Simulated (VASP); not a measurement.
# TiFe (Pm-3m) in VASP: notebook

Runs on TiFe. Level: PBEsol. Tasks: single point, relaxation of cell and atoms.

All numbers are computed with VASP 6.6.1; they aren't measurements. Logs are shortened: lines on timing, memory, paths and dates and some standing lists are left out, and cuts for length are marked.

## (1) The cell of the first run

Symmetry: Pm-3m, No. 221, cubic system. The conventional cell has a = 2.917 Å, b = 2.917 Å, c = 2.917 Å, α = 90.00°, β = 90.00°, γ = 90.00°. Within 3.3 Å of Ti (site symmetry m-3m) lie 8 Fe at 2.53 Å and 6 Ti at 2.92 Å. Fe (site symmetry m-3m) has 8 Ti at 2.53 Å and 6 Fe at 2.92 Å within 3.3 Å.

## (2) Single point, PBEsol, collinear spin, ferromagnetic start

INCAR reads:

```
SYSTEM = TiFe
ALGO     = Normal         ! electronic algorithm
EDIFF    = 1E-6           ! SCF threshold, eV
ENCUT    = 520            ! plane-wave cutoff, eV
GGA      = PS             ! functional
ISIF     = 2              ! what is computed and relaxed
ISMEAR   = 0              ! smearing method
ISPIN    = 2              ! spin polarisation
LASPH    = .True.         ! aspherical terms in the spheres
LCHARG   = .False.        ! write CHGCAR
LMAXMIX  = 4              ! l up to which the mixer works
LORBIT   = 11             ! projections on sites
LREAL    = .False.        ! projectors in reciprocal space
LWAVE    = .False.        ! write WAVECAR
MAGMOM   = 0 3.5          ! initial moments
NBANDS   = 21             ! bands
NELM     = 150            ! most SCF steps
PREC     = Accurate       ! precision mode
SIGMA    = 0.05           ! smearing width, eV
```

KPOINTS reads:

```
k-points
0
Gamma
  7 7 7
  0 0 0
```

POSCAR reads:

```
TiFe
1.0
    2.9173931332      0.0000000000      0.0000000000
    0.0000000000      2.9173931332      0.0000000000
    0.0000000000      0.0000000000      2.9173931332
Ti Fe
1 1
Direct
    0.5000000000      0.5000000000      0.5000000000
    0.0000000000      0.0000000000      0.0000000000
```

Potentials or basis: VASP PAW PBE potentials, release 64 (Ti_sv, Fe).

Command:

```bash
$ cat potpaw_PBE.64/Ti_sv/POTCAR potpaw_PBE.64/Fe/POTCAR > POTCAR
$ mpirun -np 1 vasp_std > vasp.out
```

OUTCAR:

```text
SYSTEM = TiFe
   EDIFF = 1E-6
   ENCUT = 520
   GGA = PS
   ISIF = 2
   ISMEAR = 0
   ISPIN = 2
   LASPH = .True.
   LORBIT = 11
   LREAL = .False.
   NELM = 150
   PREC = Accurate

 ion  position               nearest neighbor table
   1  0.500  0.500  0.500-   2 2.53   2 2.53   2 2.53   2 2.53   2 2.53   2 2.53   2 2.53   2 2.53

   2  0.000  0.000  0.000-   1 2.53   1 2.53   1 2.53   1 2.53   1 2.53   1 2.53   1 2.53   1 2.53

  LATTYP: Found a simple cubic cell.
 ALAT       =     2.9173931332

  Lattice vectors:

 A1 = (   2.9173931332,   0.0000000000,   0.0000000000)
 A2 = (   0.0000000000,   2.9173931332,   0.0000000000)
 A3 = (   0.0000000000,   0.0000000000,   2.9173931332)

Analysis of symmetry for initial positions (statically):
=====================================================================
 Subroutine PRICEL returns:
 Original cell was already a primitive cell.

 Routine SETGRP: Setting up the symmetry group for a
 simple cubic supercell.

 Subroutine GETGRP returns: Found 48 space group operations
 (whereof 48 operations were pure point group operations)
 out of a pool of 48 trial point group operations.

The static configuration has the point symmetry O_h .

Analysis of symmetry for dynamics (positions and initial velocities):
=====================================================================
 Subroutine PRICEL returns:
 Original cell was already a primitive cell.

 Routine SETGRP: Setting up the symmetry group for a
 simple cubic supercell.

 Subroutine GETGRP returns: Found 48 space group operations
 (whereof 48 operations were pure point group operations)
 out of a pool of 48 trial point group operations.

The dynamic configuration has the point symmetry O_h .

Analysis of structural, dynamic, and magnetic symmetry:
=====================================================================
 Subroutine PRICEL returns:
 Original cell was already a primitive cell.

 Routine SETGRP: Setting up the symmetry group for a
 simple cubic supercell.

 Subroutine GETGRP returns: Found 48 space group operations
 (whereof 48 operations were pure point group operations)
 out of a pool of 48 trial point group operations.

The overall configuration has the point symmetry O_h .

 Subroutine INISYM returns: Found 48 space group operations
 (whereof 48 operations are pure point group operations),
 and found     1 'primitive' translations

----------------------------------------------------------------------------------------

                                     Primitive cell

  volume of cell :      24.8305

  direct lattice vectors                    reciprocal lattice vectors
     2.917393133  0.000000000  0.000000000     0.342771767  0.000000000  0.000000000
     0.000000000  2.917393133  0.000000000     0.000000000  0.342771767  0.000000000
     0.000000000  0.000000000  2.917393133     0.000000000  0.000000000  0.342771767

  length of vectors
     2.917393133  2.917393133  2.917393133     0.342771767  0.342771767  0.342771767

  position of ions in fractional coordinates (direct lattice)
     0.500000000  0.500000000  0.500000000
     0.000000000  0.000000000  0.000000000

  ion indices of the primitive-cell ions
   primitive index   ion index
                 1           1
                 2           2

----------------------------------------------------------------------------------------

 KPOINTS: k-points

Automatic generation of k-mesh.
 Grid dimensions read from file:
 generate k-points for:    7    7    7

 Generating k-lattice:

  Cartesian coordinates                     Fractional coordinates (reciprocal lattice)
     0.048967395  0.000000000  0.000000000     0.142857143  0.000000000  0.000000000
     0.000000000  0.048967395  0.000000000     0.000000000  0.142857143  0.000000000
     0.000000000  0.000000000  0.048967395     0.000000000  0.000000000  0.142857143

  Length of vectors
     0.048967395  0.048967395  0.048967395

  Shift w.r.t. Gamma in fractional coordinates (k-lattice)
     0.000000000  0.000000000  0.000000000

 Subroutine IBZKPT returns following result:
 ===========================================

 Found     20 irreducible k-points:

 Following reciprocal coordinates:
            Coordinates               Weight
  0.000000  0.000000  0.000000      1.000000
  0.142857  0.000000  0.000000      6.000000
  0.285714  0.000000  0.000000      6.000000
  0.428571  0.000000  0.000000      6.000000
  0.142857  0.142857  0.000000     12.000000
  0.285714  0.142857  0.000000     24.000000
[... 12 lines left out ...]
  0.428571  0.428571  0.285714     24.000000
  0.428571  0.428571  0.428571      8.000000
   k-points           NKPTS =     20   k-points in BZ     NKDIM =     20   number of bands    NBANDS=     21
   number of dos      NEDOS =    301   number of ions     NIONS =      2
   total plane-waves  NPLWV =  13824
   dimension x,y,z NGX =    24 NGY =   24 NGZ =   24
   dimension x,y,z NGXF=    48 NGYF=   48 NGZF=   48
   ions per type =               1   1
   NGX,Y,Z   is equivalent  to a cutoff of  13.68, 13.68, 13.68 a.u.
   NGXF,Y,Z  is equivalent  to a cutoff of  27.35, 27.35, 27.35 a.u.
 SYSTEM =  TiFe
   PREC   = accura    normal or accurate (medium, high low for compatibility)
   ISTART =      0    job   : 0-new  1-cont  2-samecut
   ICHARG =      2    charge: 1-file 2-atom 10-const
   ISPIN  =      2    spin polarized calculation?
   LNONCOLLINEAR =      F non collinear calculations
   LSORBIT =      F    spin-orbit coupling
   LASPH  =      T    aspherical Exc in radial PAW
   ENCUT  =  520.0 eV  38.22 Ry    6.18 a.u.   5.42  5.42  5.42*2*pi/ulx,y,z
   NELM   =    150;   NELMIN=  2; NELMDL= -5     # of ELM steps
   EDIFF  = 0.1E-05   stopping-criterion for ELM
   LREAL  =      F    real-space projection
   EDIFFG = 0.1E-04   stopping-criterion for IOM
   NSW    =      0    number of steps for IOM
   IBRION =     -1    ionic relax: 0-MD 1-quasi-New 2-CG
   NFREE  =      0    steps in history (QN), initial steepest desc. (CG)
   ISIF   =      2    stress and relaxation
   ISYM   =      2    0-nonsym 1-usesym 2-fastsym
   POTIM  = 0.5000    time-step for ionic-motion
   TEBEG  =    0.0;   TEEND  =   0.0 temperature during run
   PSTRESS=    0.0 pullay stress
   NELECT =      20.0000    total number of electrons
   NUPDOWN=      -1.0000    fix difference up-down
   EMIN   =  10.00;   EMAX   =-10.00  energy-range for DOS
   EFERMI =   0.00;   METHOD = LEGACY
   ISMEAR =     0;   SIGMA  =   0.05  broadening in eV -4-tet -1-fermi 0-gaus
   EFERMI_NEDOS =   21; number of points for ismear=-14 and -15
   IALGO  =     38    algorithm
   IMIX   =      4    mixing-type and parameters
     AMIX     =   0.40;   BMIX     =  1.00
     AMIX_MAG =   1.60;   BMIX_MAG =  1.00
  volume/ion in A,a.u.               =      12.42        83.78
  Fermi-wavevector in a.u.,A,eV,Ry     =   1.523199  2.878428 31.567340  2.320134
  Thomas-Fermi vector in A             =   2.631674
   LORBIT       =     11    0 simple, 1 ext, 2 COOP (PROOUT), +10 PAW based schemes
   GGA     = PS    functional components
   LHFCALC =     F    Hartree Fock is set to
   AEXX    =    0.0000 exact exchange contribution
   IVDW    =     0    specifies the selected vdW correction
   LEPSILON=     F    determine dielectric tensor
   LRPA    =     F    only Hartree local field effects (RPA)
 spin polarized calculation
 Gauss-broadening in eV      SIGMA  =   0.05
  energy-cutoff  :      520.00
  volume of cell :       24.83
 maximum number of plane-waves:       691
 NGX is ok and might be reduce to    24
   NGX = 11   NGY = 11   NGZ = 11

 number of electron      20.0000002 magnetization       0.0011083

 number of electron      20.0000002 magnetization      -0.0000022

 Free energy of the ion-electron system (eV)
  ---------------------------------------------------
  ext. energy  EPLUGINS =         0.00000000
  ---------------------------------------------------
  free energy    TOTEN  =       -18.22850881 eV

  energy without entropy =      -18.22742461  energy(sigma->0) =      -18.22796671

 E-fermi :   8.7914     XC(G=0): -13.1121

 val. band max:        8.3582684399   @ k =   0.4286   0.4286   0.1429
 cond. band min:       8.7926223481   @ k =   0.4286   0.4286   0.0000
 fundamental gap:      0.4343539082
 Fermi energy:         8.7914093676

 spin component 1

 k-point     1 :       0.0000    0.0000    0.0000
  band No.  band energies     occupation
      1     -47.8751      1.00000
      2     -24.0432      1.00000
      3     -24.0432      1.00000
      4     -24.0432      1.00000
      5       1.1404      1.00000
      6       4.7914      1.00000
[... 13 lines left out ...]
     20      25.5269      0.00000
     21      30.2850      0.00000
[... 433 lines left out ...]
 k-point    20 :       0.4286    0.4286    0.4286
  band No.  band energies     occupation
      1     -47.7579      1.00000
      2     -24.3230      1.00000
      3     -24.3230      1.00000
      4     -24.3226      1.00000
      5       6.1995      1.00000
      6       6.4686      1.00000
[... 13 lines left out ...]
     20      20.4493      0.00000
     21      21.2543      0.00000
 Fermi energy:         8.7914093676

 spin component 2

 k-point     1 :       0.0000    0.0000    0.0000
  band No.  band energies     occupation
      1     -47.8752      1.00000
      2     -24.0433      1.00000
      3     -24.0433      1.00000
      4     -24.0433      1.00000
      5       1.1403      1.00000
      6       4.7915      1.00000
[... 13 lines left out ...]
     20      25.5269      0.00000
     21      30.2849      0.00000
[... 433 lines left out ...]
 k-point    20 :       0.4286    0.4286    0.4286
  band No.  band energies     occupation
      1     -47.7580      1.00000
      2     -24.3231      1.00000
      3     -24.3231      1.00000
      4     -24.3227      1.00000
      5       6.1995      1.00000
      6       6.4686      1.00000
[... 13 lines left out ...]
     20      20.4492      0.00000
     21      21.2542      0.00000

------------------------ aborting loop because EDIFF is reached ----------------------------------------

  FORCE on cell =-STRESS in cart. coord.  units (eV):
  Direction    XX          YY          ZZ          XY          YZ          ZX
  --------------------------------------------------------------------------------------
  -------------------------------------------------------------------------------------
  Total       -0.0686667     -0.0686667     -0.0686667     -0.0000000     -0.0000000     -0.0000000
  in kB       -4.4306942     -4.4306942     -4.4306942     -0.0000000     -0.0000000     -0.0000000
  external PRESSURE =      -4.4306942 kB  Pullay stress =       0.0000000 kB

 VOLUME and BASIS-vectors are now :
 -----------------------------------------------------------------------------
  energy-cutoff  :      520.00
  volume of cell :       24.83
      direct lattice vectors                 reciprocal lattice vectors
     2.917393133  0.000000000  0.000000000     0.342771767  0.000000000  0.000000000
     0.000000000  2.917393133  0.000000000     0.000000000  0.342771767  0.000000000
     0.000000000  0.000000000  2.917393133     0.000000000  0.000000000  0.342771767

 POSITION                                       TOTAL-FORCE (eV/Angst)
 -----------------------------------------------------------------------------------
      1.45870      1.45870      1.45870         0.000000      0.000000      0.000000
      0.00000      0.00000      0.00000         0.000000      0.000000      0.000000
 -----------------------------------------------------------------------------------
    total drift:                                0.000000      0.000000     -0.000000

  FREE ENERGIE OF THE ION-ELECTRON SYSTEM (eV)
  ---------------------------------------------------
  free  energy   TOTEN  =       -18.2285088107 eV

  energy  without entropy=      -18.2274246084  energy(sigma->0) =      -18.22796671

 total charge

# of ion       s       p       d       tot
------------------------------------------
    1        2.275   6.221   1.928  10.424
    2        0.531   0.516   6.408   7.455
--------------------------------------------------
tot          2.806   6.737   8.337  17.880

 magnetization (x)

# of ion       s       p       d       tot
------------------------------------------
    1       -0.000  -0.000  -0.000  -0.000
    2        0.000  -0.000   0.000   0.000
--------------------------------------------------
tot         -0.000  -0.000   0.000   0.000
```

Run time: 10 s. Hardware: 1 thread of Intel Xeon 6975P-C (Granite Rapids), shared host; peak memory 0.15 GiB.

What came out:

- Free energy: -18.2285 eV
- Pressure: -0.4 GPa
- Band gap on the k mesh: zero (filled and empty bands overlap)
- Net moment: 0.00 μB per cell
- Valence electrons inside the program's atomic spheres: Ti 10.42; Fe 7.46

Caveat: the starting moments collapsed, and a magnetic state may lie lower; the PAW data sets were made with another functional, which shifts forces and pressure a little.

(Part 1 of 2 ends here.)
